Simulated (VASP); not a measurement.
# NbW (P-6m2) in VASP: notebook, part 2 of 2

VASP 6.6.1.

## (4) Single point, PBE (13.29 Å³/atom)

This run uses another cell than the first one, of 13.29 Å³/atom.

INCAR reads:

```
ALGO = Normal ; EDIFF = 1E-6
ENCUT = 500 ; GGA = PE
GGA_COMPAT = False ; ISIF = 2
ISMEAR = -1 ; LASPH = True
LCHARG = True ; LELF = True
LREAL = False ; LVHAR = True
LWAVE = False ; NBANDS = 20
NELM = 120 ; PREC = Accurate
SIGMA = 0.05
```

KPOINTS reads:

```
k-points
0
Gamma
  11 11 7
```

POSCAR reads:

```
NbW
1.0
    2.7818534328      0.0000000000      0.0000000000
   -1.3909267115      2.4091557369      0.0000000000
    0.0000000000      0.0000000000      3.9664794502
Nb W
1 1
Direct
    0.3333333300      0.6666666700      0.0000000000
    0.6666666700      0.3333333300      0.5000000000
```

Potentials or basis: VASP PAW PBE potentials, release 64 (Nb_sv, W_sv).

The run is started by

```console
$ cat potpaw_PBE.64/Nb_sv/POTCAR potpaw_PBE.64/W_sv/POTCAR > POTCAR
$ mpirun -np 1 vasp_std > vasp.out
```

OUTCAR:

```text
EDIFF = 1E-6
   ENCUT = 500
   GGA = PE
   ISIF = 2
   ISMEAR = -1
   LASPH = True
   LREAL = False
   NELM = 120
   PREC = Accurate

 ion  position               nearest neighbor table
   1  0.333  0.667  0.000-   2 2.55   2 2.55   2 2.55   2 2.55   2 2.55   2 2.55
   2  0.667  0.333  0.500-   1 2.55   1 2.55   1 2.55   1 2.55   1 2.55   1 2.55

  LATTYP: Found a hexagonal cell.
 ALAT       =     2.7818534328
 C/A-ratio  =     1.4258405577

  Lattice vectors:

 A1 = (   2.7818534328,   0.0000000000,   0.0000000000)
 A2 = (  -1.3909267115,   2.4091557369,   0.0000000000)
 A3 = (   0.0000000000,   0.0000000000,   3.9664794502)

Analysis of symmetry for initial positions (statically):
=====================================================================
 Subroutine PRICEL returns:
 Original cell was already a primitive cell.

 Routine SETGRP: Setting up the symmetry group for a
 hexagonal supercell.

 Subroutine GETGRP returns: Found 12 space group operations
 (whereof 12 operations were pure point group operations)
 out of a pool of 24 trial point group operations.

[... 156 lines left out ...]
  ---------------------------------------------------
  free energy    TOTEN  =       -19.99779915 eV

  energy without entropy =      -19.98629446  energy(sigma->0) =      -19.99204680

 E-fermi :  14.9989     XC(G=0): -14.3776

 val. band max:       14.9900342904   @ k =   0.3636   0.2727   0.1429
 cond. band min:      15.0042793287   @ k =   0.0909  -0.0000   0.0000
 fundamental gap:      0.0142450384
 Fermi energy:        14.9988724055

 k-point     1 :       0.0000    0.0000    0.0000
  band No.  band energies     occupation
      1     -58.1382      2.00000
      2     -39.1450      2.00000
      3     -22.9666      2.00000
      4     -21.9923      2.00000
      5     -21.9923      2.00000
      6     -15.0445      2.00000
[... 541 lines left out ...]
     19      22.1001      0.00000
     20      26.2666      0.00000

 [... further k-points ...]

------------------------ aborting loop because EDIFF is reached ----------------------------------------

  FORCE on cell =-STRESS in cart. coord.  units (eV):
  Direction    XX          YY          ZZ          XY          YZ          ZX
  --------------------------------------------------------------------------------------
  -------------------------------------------------------------------------------------
  Total       15.4054883     15.4054882     18.0514202      0.0000000     -0.0000000      0.0000000
  in kB      928.4996021    928.4995979   1087.9717780      0.0000019     -0.0000000      0.0000000
  external PRESSURE =     981.6569927 kB  Pullay stress =       0.0000000 kB

 VOLUME and BASIS-vectors are now :
 -----------------------------------------------------------------------------
  energy-cutoff  :      500.00
  volume of cell :       26.58
      direct lattice vectors                 reciprocal lattice vectors
     2.781853433  0.000000000  0.000000000     0.359472569  0.207541584  0.000000000
    -1.390926711  2.409155737  0.000000000     0.000000000  0.415083170  0.000000000
     0.000000000  0.000000000  3.966479450     0.000000000  0.000000000  0.252112739

 POSITION                                       TOTAL-FORCE (eV/Angst)
 -----------------------------------------------------------------------------------
     -0.00000      1.60610      0.00000        -0.000000      0.000000      0.000000
      1.39093      0.80305      1.98324         0.000000      0.000000      0.000000
 -----------------------------------------------------------------------------------
    total drift:                                0.000012     -0.000007     -0.000000

  FREE ENERGIE OF THE ION-ELECTRON SYSTEM (eV)
  ---------------------------------------------------
  free  energy   TOTEN  =       -19.9977991453 eV

  energy  without entropy=      -19.9862944647  energy(sigma->0) =      -19.99204680
```

stdout:

```text
POSCAR found type information on POSCAR NbW
 POSCAR found :  2 types and       2 ions
 scaLAPACK will be used
 LDA part: xc-table for (Slater+PW92), standard interpolation
 POSCAR, INCAR and KPOINTS ok, starting setup
 FFT: planning ... GRIDC
 FFT: planning ... GRID_SOFT
 FFT: planning ... GRID
 WAVECAR not read
 entering main loop
```

Wall time 27 s (1 thread of Intel Xeon 8481C, shared host); peak memory 0.16 GiB.

What came out:

* Free energy: -19.9978 eV
* Pressure: 98.2 GPa
* Band gap on the k mesh: zero (an odd number of electrons rules out a gap without spin polarisation)

Stress tensor (GPa, compression positive):
```
 92.85   0.00   0.00
  0.00  92.85   0.00
  0.00   0.00 108.80
```

Caveat: the stress differs along the axes, from 93 to 109 GPa; spin-orbit coupling is left out, which moves the levels of the heavy elements.

## (5) Single point, PBE (14.38 Å³/atom)

This run uses another cell than the first one, of 14.38 Å³/atom.

INCAR reads:

```
SYSTEM = NbW
PREC = Accurate
ENCUT = 500
EDIFF = 1E-6
ISMEAR = -1
SIGMA = 0.05
LREAL = .FALSE.
LASPH = .TRUE.
NELM = 120
ALGO = Normal
ISIF = 2
LWAVE = .FALSE.
LCHARG = .TRUE.
GGA = PE
LELF = .TRUE.
LVHAR = .TRUE.
NBANDS = 20
GGA_COMPAT = .FALSE.
```

KPOINTS reads:

```
Automatic mesh
0
G
  11 11 7
  0 0 0
```

POSCAR reads:

```
NbW
1.0
    2.8555789672      0.0000000000      0.0000000000
   -1.4277894785      2.4730039224      0.0000000000
    0.0000000000      0.0000000000      4.0716003072
Nb W
1 1
Direct
    0.3333333300      0.6666666700      0.0000000000
    0.6666666700      0.3333333300      0.5000000000
```

The run is started by

```console
$ cat potpaw_PBE.64/Nb_sv/POTCAR potpaw_PBE.64/W_sv/POTCAR > POTCAR
$ mpirun -np 1 vasp_std > vasp.out
```

It took 35 s on 1 thread of Intel Xeon 8481C, shared host; peak memory 0.17 GiB.

It converged, with:

```yaml
Free_energy: -21.0598 eV
Pressure: 60.3 GPa
Band_gap_on_the_k_mesh: zero (an odd number of electrons rules out a gap without spin polarisation)
```

Stress tensor (GPa, compression positive):
```
57.14  0.00  0.00
 0.00 57.14  0.00
 0.00  0.00 66.59
```

Levels at points of the mesh, in eV from the Fermi level:
```
           k point  band 10  band 11  band 12  band 13  band 14  band 15  band 16  band 17
(0.00, 0.00, 0.00)    -5.64    -0.88    -0.88     0.46     0.46     0.77     0.77     1.33
```

Caveat: the stress differs along the axes, from 57 to 67 GPa; spin-orbit coupling is left out, which moves the levels of the heavy elements.

## (6) Summary

| cell | gap on the mesh (eV) | pressure (GPa) |
| --- | --- | --- |
| a = 2.819, b = 2.819, c = 4.020 Å, angles 90.0, 90.0, 120.0°, 2 atoms | none | 77.6 |
| a = 2.763, b = 2.763, c = 3.939 Å, angles 90.0, 90.0, 120.0°, 2 atoms | none | 109.8 |
| a = 2.782, b = 2.782, c = 3.966 Å, angles 90.0, 90.0, 120.0°, 2 atoms | none | 98.2 |
| a = 2.856, b = 2.856, c = 4.072 Å, angles 90.0, 90.0, 120.0°, 2 atoms | none | 60.3 |

Alike in all rows: task single point; level PBE; potentials or basis VASP PAW PBE potentials, release 64 (Nb_sv, W_sv); no spin polarisation; k mesh 11 × 11 × 7; cutoff (eV) 500; smearing fermi-dirac 0.05 eV.

Caveats: spin-orbit coupling is left out, which moves the levels of the heavy elements; the stress differs along the axes, from 74 to 86 GPa (at least some runs); the stress differs along the axes, from 104 to 122 GPa (at least some runs); the stress differs along the axes, from 93 to 109 GPa (at least some runs); the stress differs along the axes, from 57 to 67 GPa (at least some runs).

Absolute energies hang on the potentials; compare differences alone.

The gap in the log of VASP goes by the Fermi energy; the results here count the filled bands.